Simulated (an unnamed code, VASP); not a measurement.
# Er (hcp) in two plane-wave programs

Aim: how closely do two programs agree when they are given the same cell, functional and k mesh? The cell is taken from a series of runs on this material, whose earlier steps may have relaxed, scaled, displaced or heated it; both programs get it as it stands.

Method: plane waves, with VASP 6.6.1 beside it; B3LYP, in the unnamed code.

In doubt: where a d or f shell is part filled, a hybrid can land on a higher state, so the values of those runs are not to be relied on; a part-filled 4f shell, where there is one, can sit in one of many states, so energies may not be the lowest and differences between runs may mislead; derivatives with an open 4f shell can jump between states, which bears on forces and vibrations.

### Step 1. Set-up

Symmetry: P6_3/mmc, No. 194, hexagonal system. The conventional cell has a = 3.573 Å, b = 3.573 Å, c = 5.698 Å, α = 90.00°, β = 90.00°, γ = 120.00°. Er has 12 Er at 3.52 to 3.57 Å nearest.

Structure file:

```cif
data_structure
_symmetry_space_group_name_H-M 'P 1'
_symmetry_Int_Tables_number 1
_cell_length_a 3.5731
_cell_length_b 3.5731
_cell_length_c 5.6979
_cell_angle_alpha 90.000
_cell_angle_beta 90.000
_cell_angle_gamma 120.000
_cell_volume 63.00
loop_
_atom_site_label
_atom_site_type_symbol
_atom_site_fract_x
_atom_site_fract_y
_atom_site_fract_z
_atom_site_occupancy
Er1 Er 0.33333 0.66667 0.25000 1
Er2 Er 0.66667 0.33333 0.75000 1
```

### Step 2. The unnamed code: single point, B3LYP

The unnamed code runs on its PAW soft_1 files.

A single point takes one fixed geometry, so differences don't come from the geometry; what else differs is listed under the comparison.

The input, input.yaml:

```yaml
crystal:
  lattice:
    - [3.5731367407, 0.0, 0.0]
    - [-1.7865683704, 3.0944271887, 0.0]
    - [0.0, 0.0, 5.6978679567]
  atoms:
    - { symbol: Er, position: [0.3333333333, 0.6666666667, 0.25], spin: 3.0 }
    - { symbol: Er, position: [0.6666666667, 0.3333333333, 0.75], spin: 3.0 }
magnetization:
  spin_polarized: true
basis:
  ecutwfc: 420
  xc_grid: 2
hamiltonian:
  xc: b3lyp
  pseudopotentials: { kind: paw, paw: { folder: soft_1 } }
kpoints:
  mp_grid: { grid: [7, 7, 4] }
scf:
  occupations: { method: fermi_dirac, width: 0.05 }
  max_iter: 150
output:
  forces: true
  stress: true
checkpoint:
  write: "../Er.b3lyp.run"
  compress: false
  write_wavefunctions: false
  write_every: 100000
```

The run is started by

```console
$ dft run input.yaml --threads 4 --pin off --max-ram 13189MiB --backend cpu --events-out ev --progress --plain --runs-dir out
```

Numbers of over 12 decimals in the logs are rounded to 6 here.

Log:

```text
Warning: output.stress: scf.convergence.dr2_threshold = 1e-7 eV (the SCF's general default) is looser than the 2e-10 eV advised for a printed stress (1e-10 eV for each atom of the cell: 2). What an SCF threshold leaves in a stress goes as its square root, and in the free energy as the threshold itself, and one threshold admits the most on a small cell: [figures from the program's tests cut] Set scf.convergence.dr2_threshold to 2e-10 eV or tighter. The threshold is an SCF's pass mark: one that does not reach it within its budget of iterations ends unconverged, or closes short of it on a stop that the run arms, and scf.convergence.dr2_threshold's page says what that costs each kind of run
Warning: output.stress: scf.exx.energy_threshold = 1e-6 eV is looser than the 2e-8 eV advised for a stress under a hybrid functional (1e-8 eV for each atom of the cell: 2). Every SCF of the exchange loop can meet its threshold on dr2 while the loop round them stops early: no threshold on dr2 bounds what that leaves in the stress. Set scf.exx.energy_threshold to 2e-8 eV or tighter. The threshold is the loop's pass mark: a loop that does not reach it within its budget of cycles ends unconverged, and scf.exx.energy_threshold's page has the law
Engine: dft, aarch64-unknown-linux-gnu
Pseudopotentials: kind: paw
Pseudopotential: Er, paw, valence charge 22, recommended cutoff 420 eV (normal), soft_1/Er.paw
Functional definition: B3LYP
  parameter a0 = 0.2
  parameter ax = 0.72
  parameter ac = 0.81
  exchange = (1 - a0 - ax)*slater_x + ax*b88_x + a0*exact_x
  correlation = (1 - ac)*vwn_rpa_c + ac*lyp_c
Crystal: 2 atoms, lattice volume = 63.000 Å³
Basis set: ecut = 420 eV, 1225 PW (Γ), exchange–correlation on 48×48×80 points (8 copies of the dense FFT grid, shifted against one another)
Bands: 30, of which v1, the nominal top of the filled ones, is band 22 counted from 1 (21 counted from 0)
Symmetry: 24 space group operations
Space group: P63/mmc (ITA 194), of the structure as read, at distance tolerance 4.0e-5 Å
Magnetic group: BNS 194.263 (UNI 1493), of the structure as read, at distance tolerance 4.0e-5 Å
k-points: 24 of 196
Non-local potential: Er, projectors of the file, l = 0: 3, l = 1: 2, l = 2: 2, l = 3: 3
PAW form: soft (Blöchl's): semilocal exchange-correlation on the pseudo side does not see the compensation charge
PAW frozen core: Er, regenerated for the run's functional, and the local potential with it (the file was generated under x = pbe(κ = 0.804, μ = 0.219515), c = pbe(β = 0.066725))
PAW one-centre angular grid: Er, 590 points (default); XC on 64 Gauss nodes
Initial density: superposition of atomic densities (chi_scale 0.1, normalization cell)
Starting moments: Σ|m| = 6 μB on 2 of 2 sites
Initial wavefunctions: pseudopotential atomic-orbital guess
Functional: x = 0.1 slater + 0.9 b88, c = 0.19 vwn_rpa + 0.81 lyp, warm-up for x = 0.08 slater + 0.72 b88 + 0.2 exact, c = 0.19 vwn_rpa + 0.81 lyp
iter 1 solved again at ethr=1.16e-3 eV; its pass at ethr=1.00e-1 eV (dr2=5.12e-1 eV) is discarded
SCF iter   1: F=—  HF=-24201.862048 eV  |F-HF|=—  |Δ(HF+E_count)|=         —  Δρ=8.97e-2 (↑4.40e-2 ↓8.97e-2)  dr2=1.17e0  dr2_m=2.51e0  M=5.539 μB ∫|m|=5.539 μB  β_m=0.30  ethr=1.16e-3  ⟨swp⟩=6.0  Hψ=8760  notcnv=1
eigensolver tolerance schedule calibrated: the retry pair's looser diagonalisation under-reported the residual by θ = 0.56 (0.29/decade); ethr = c·dr2/N_el runs at the constant in force after the calibration composes with the one it found (an armed cap, an earlier calibration), c = 1.2e-2
preconditioner: auto → Kerker (q_TF=auto, 2.570 Å⁻¹)  [metal: Δε(μ)=0.003 eV  Ē_g=9.115 eV  σ=0.050 eV  W_gap=0.01  n_scr=22 (ndim 8)  ℏωp=29.6 eV  f_vac=0.000  D(μ)=45.18/eV (n_scr^D=1580)]
spin=Collinear: Kerker preconditioning applied to the charge; magnetization (m = ρ↑ − ρ↓) channel mixes plain (no charge-response kernel on spin).
SCF iter   2: F=—  HF=-24202.646135 eV  |F-HF|=—  |Δ(HF+E_count)|=   7.84e-1  Δρ=1.04e-1 (↑4.46e-2 ↓1.04e-1)  dr2=8.40e0  dr2_m=1.04e0  M=3.701 μB ∫|m|=3.701 μB  β_m=0.30  ethr=3.14e-4  ⟨swp⟩=4.5  Hψ=5050  notcnv=0  defer=2
SCF iter   3: F=—  HF=-24202.131805 eV  |F-HF|=—  |Δ(HF+E_count)|=   5.14e-1  Δρ=5.23e-2 (↑3.59e-2 ↓5.23e-2)  dr2=1.54e-1  dr2_m=1.12e0  M=4.994 μB ∫|m|=4.994 μB  β_m=0.30  ethr=3.14e-4  ⟨swp⟩=4.2  Hψ=4987  notcnv=0  defer=1
SCF iter   4: F=—  HF=-24202.256381 eV  |F-HF|=—  |Δ(HF+E_count)|=   1.25e-1  Δρ=4.64e-2 (↑2.60e-2 ↓4.64e-2)  dr2=2.55e-1  dr2_m=5.78e-1  M=4.739 μB ∫|m|=4.739 μB  β_m=0.30  ethr=4.11e-5  ⟨swp⟩=3.1  Hψ=3766  notcnv=0  defer=4
[...]
SCF iter   4: F=—  HF=-24199.739072 eV  |F-HF|=—  |Δ(HF+E_count)|=   3.38e-5  Δρ=2.23e-5 (↑2.23e-5 ↓2.13e-5)  dr2=2.18e-4  dr2_m=2.16e-7  M=7.204 μB ∫|m|=7.206 μB  β_m=0.58  ethr=1.62e-8  ⟨swp⟩=4.1  Hψ=3171  notcnv=0
SCF iter   5: F=-24199.739584 eV  HF=-24199.739577 eV  |F-HF|=7.03e-6  |Δ(HF+E_count)|=   5.05e-4  Δρ=1.10e-4 (↑1.10e-4 ↓9.36e-5)  dr2=9.63e-5  dr2_m=5.77e-6  M=7.214 μB ∫|m|=7.217 μB  ethr=4.58e-10  ⟨swp⟩=5.2  Hψ=5757  notcnv=0
SCF 17 stopped early in 5 iterations: F = -24199.739584 eV  dr2 = 9.63e-5
hybrid outer 16: dexx = +2.474e-3 eV, tail = inf eV, Δε = 1.98e-1 eV (about 3.92e1 eV left of the loop's levels)
[...]
SCF iter   9: F=—  HF=-24199.740772 eV  |F-HF|=—  |Δ(HF+E_count)|=   9.45e-5  Δρ=2.82e-5 (↑1.54e-5 ↓2.82e-5)  dr2=8.18e-6  dr2_m=2.38e-7  M=7.252 μB ∫|m|=7.255 μB  β_m=0.78  ethr=4.02e-9  ⟨swp⟩=5.2  Hψ=3909  notcnv=0  defer=2
SCF iter  10: F=—  HF=-24199.740800 eV  |F-HF|=—  |Δ(HF+E_count)|=   2.79e-5  Δρ=7.46e-6 (↑6.78e-6 ↓7.46e-6)  dr2=3.79e-7  dr2_m=2.38e-8  M=7.255 μB ∫|m|=7.257 μB  β_m=0.77  ethr=7.41e-10  ⟨swp⟩=5.4  Hψ=5045  notcnv=0  defer=1
SCF iter  11: F=—  HF=-24199.740801 eV  |F-HF|=—  |Δ(HF+E_count)|=   8.72e-7  Δρ=5.30e-6 (↑3.87e-6 ↓5.30e-6)  dr2=2.20e-8  dr2_m=1.05e-8  M=7.254 μB ∫|m|=7.257 μB  β_m=0.86  ethr=4.17e-11  ⟨swp⟩=4.4  Hψ=4669  notcnv=0  defer=2
SCF iter  12: F=—  HF=-24199.740801 eV  |F-HF|=—  |Δ(HF+E_count)|=   9.22e-8  Δρ=2.47e-6 (↑2.47e-6 ↓2.47e-6)  dr2=9.02e-9  dr2_m=1.63e-9  M=7.254 μB ∫|m|=7.257 μB  β_m=0.78  ethr=1.46e-11  ⟨swp⟩=5.0  Hψ=4963  notcnv=0  defer=2
SCF iter  13: F=—  HF=-24199.740801 eV  |F-HF|=—  |Δ(HF+E_count)|=   4.42e-9  Δρ=1.38e-6 (↑1.03e-6 ↓1.38e-6)  dr2=1.59e-9  dr2_m=5.20e-10  M=7.254 μB ∫|m|=7.257 μB  β_m=0.76  ethr=1.46e-11  ⟨swp⟩=4.2  Hψ=4507  notcnv=0  defer=3
SCF iter  14: F=—  HF=-24199.740801 eV  |F-HF|=—  |Δ(HF+E_count)|=   2.17e-9  Δρ=4.60e-7 (↑3.36e-7 ↓4.60e-7)  dr2=1.29e-10  dr2_m=6.91e-11  M=7.254 μB ∫|m|=7.257 μB  β_m=0.88  ethr=2.54e-12  ⟨swp⟩=5.0  Hψ=4070  notcnv=0  defer=2
SCF iter  15: F=-24199.740801 eV  HF=-24199.740801 eV  |F-HF|=0.00e0  |Δ(HF+E_count)|=  4.11e-10  Δρ=6.65e-8 (↑5.55e-8 ↓6.65e-8)  dr2=4.37e-12  dr2_m=1.59e-12  M=7.254 μB ∫|m|=7.257 μB  ethr=1.00e-12  ⟨swp⟩=4.9  Hψ=3245  notcnv=0
SCF 18 converged in 15 iterations: F = -24199.740801 eV  dr2 = 4.37e-12
  Residual-converged pass: ⟨swp⟩=6.1  Hψ=5765  notcnv=0  max |occ|·‖R‖ = 1.0e-8 eV (tolerance 1.0e-8 eV)  dr2=2.79e-12  dr2_m=1.61e-12  dr2_onsite=7.78e-13  max |Δocc| = 2.5e-12
hybrid outer 17: dexx = +3.949e-3 eV, tail = 9.27e-4 eV, Δε = 2.83e-1 eV (about 5.96e-1 eV left of the loop's levels)
Frozen-core exchange: fock
SCF iter   1: F=—  HF=-24199.740800 eV  |F-HF|=—  |Δ(HF+E_count)|=         —  Δρ=3.53e-6 (↑1.85e-6 ↓3.53e-6)  dr2=4.47e-8  dr2_m=1.52e-9  M=7.254 μB ∫|m|=7.257 μB  β_m=0.30  ethr=3.80e-8  ⟨swp⟩=3.1  Hψ=2936  notcnv=1
preconditioner: auto → none  [insulator: Δε(μ)=0.342 eV  Ē_g=14.514 eV  σ=0.050 eV  W_gap=0.90  n_scr=22 (ndim 8)  ℏωp=29.6 eV  f_vac=0.000  D(μ)=0.27/eV (n_scr^D=0)]
SCF iter   2: F=—  HF=-24199.740800 eV  |F-HF|=—  |Δ(HF+E_count)|=   1.50e-7  Δρ=4.07e-6 (↑1.15e-6 ↓4.07e-6)  dr2=1.32e-8  dr2_m=2.89e-9  M=7.254 μB ∫|m|=7.257 μB  β_m=0.42  ethr=2.37e-11  ⟨swp⟩=5.1  Hψ=4783  notcnv=0  defer=2
SCF iter   3: F=-24199.740800 eV  HF=-24199.740800 eV  |F-HF|=2.08e-9  |Δ(HF+E_count)|=   2.75e-8  Δρ=2.77e-6 (↑1.05e-6 ↓2.77e-6)  dr2=1.55e-9  dr2_m=1.93e-9  M=7.254 μB ∫|m|=7.257 μB  ethr=1.71e-11  ⟨swp⟩=4.9  Hψ=3664  notcnv=0  defer=2
SCF 19 converged in 3 iterations: F = -24199.740800 eV  dr2 = 1.55e-9
  Residual-converged pass: ⟨swp⟩=4.0  Hψ=3583  notcnv=0  max |occ|·‖R‖ = 1.7e-6 eV (tolerance 1.8e-6 eV)  dr2=1.53e-9  dr2_m=1.91e-9  dr2_onsite=2.62e-9  max |Δocc| = 1.0e-12
hybrid outer 18: dexx = +2.422e-7 eV, tail = 3.19e-8 eV, Δε = 4.69e-4 eV (about 2.00e-4 eV left of the loop's levels), ΔF = 9.25e-18 eV/Å (tail 4.42e-18)
this state was not tested for a lower state beside it, because the functional holds exact exchange (a hybrid, or Hartree-Fock), whose exchange loop this test does not read (fock_operator); the stability check (scf.self_checks: high) cannot read this state: a pseudopotential is PAW: the check reads norm-conserving sets alone
hybrid SCF converged: 18 outer / 143 inner (+33 warm-up), last move |dexx| = 2.42e-7 eV, tail = 3.19e-8 eV
Magnetization: 7.2544 μB (25.6272 up, 18.3728 down)
Absolute magnetization: 7.2573 μB (∫|ρ↑−ρ↓|, with the PAW one-centre terms)
Spin contamination: 0.0168 ħ² per cell (⟨S²⟩ above its minimum at these occupations)
Per-site moments (μB) at R_I (Å): [(3.371091, 1.450933), (3.371091, 1.450933)]
Free energy (F): -24199.740800 eV
Frozen-core exchange: fock
Harris-Foulkes:  -24199.740800 eV  (|F-HF|=2.08e-9)
Internal energy: -24199.737717 eV  (E = F + TS)
E sigma→0 (E₀):  -24199.739259 eV
Entropy (-TS):   -0.003083 eV (-1.542 meV/atom)
Fermi energy:    12.795969 eV
--- Per-component energies (eV) ---
  E_band       = -155.164077
  E_kinetic    = 688.233823
  E_local      = -9570.673448  (includes V_loc(G=0)·N_el)
  E_nonlocal   = 1900.715094
  E_hartree    = 3984.772362
  E_xc         = -276.343995
  E_vxc        = -318.823836  (∫ρ·V_xc dr)
  E_exx        = -146.371378  (= α·E_x^exact, valence–valence)
  E_paw        = -14409.396071  (= ΣΔE_a)
  E_vpaw       = -531.416587  (= ΣTr[D̂ρ^β])
  E_aug_tail   = -0.000041  (compensation charges beyond the density's cutoff)
  E_ewald      = -6373.001036
  E_core_change = 2.326975  (= ΣΔE_core)
  E_smearing   = -0.003083  (= −TS)
  E_closure    = -0.000001  (closes the sum)
  Σ components = -24199.740800   (vs F -24199.740800, Δ=-3.64e-12)
--- Forces (eV/Å), atoms counted from 1 ---
  atom   1  Er     0.00000000    -0.00000000     0.00000000
  atom   2  Er    -0.00000000     0.00000000     0.00000000
  max |Σ_I F_I| component: 3.47e-18 eV/Å
--- Stress (GPa, compression-positive) ---
        0.878371      -0.000000       0.000000
       -0.000000       0.878371       0.000000
        0.000000       0.000000       2.031913
  P = ⅓ Tr σ = 1.2629 GPa (12.629 kbar)
--- Band table (eV; the first three rows and the last of 48) ---
  k-point 0 ↑: bands = [... 18 lower, 4.7536, 4.7536, 4.9020, 4.9060, 5.9534, 9.4432, 13.1570, 15.0518, ... 3 higher]
  k-point 1 ↑: bands = [... 18 lower, 4.7527, 4.7527, 4.9026, 4.9054, 6.4253, 8.9767, 13.0392, 14.6628, ... 3 higher]
  k-point 2 ↑: bands = [... 18 lower, 4.7488, 4.7488, 4.9040, 4.9040, 7.6551, 7.6551, 13.6743, 13.6743, ... 3 higher]
  k-point 23 ↓: bands = [... 18 lower, 13.2851, 13.2851, 13.8259, 13.8259, 13.8580, 13.8580, 14.2045, 14.2045, ... 3 higher]
  guard bands above this table: 1 of the run's 30 bands, where the rule asks 3: the bands that hold charge and the lowest empty level above them stay in the table. The solve was not asked for them (output.publish_guard_bands: true or output.eigenvalues: true publishes all)
```

The job ended after 4.5 min (4 threads of Arm Neoverse N1, shared host; peak memory 1.8 GiB).

The run ends at a pressure of 1.26 GPa.

(Continued in part 2 of 2.)

[Lines on the potential files, build, host, timing and source positions are cut from VASP's logs without a mark.]

[Logs are printed without paths, hosts, clocks, repeated set-up lines and the standing remarks that a program may print on its own settings, such as how far it seeks lower states.]

[Hosts, paths, dates, database ids (printed as entryN), source tags and the programs' standing remarks are cut or masked in the printed files.]

[VASP runs that did not converge can be left out without a line of their own.]
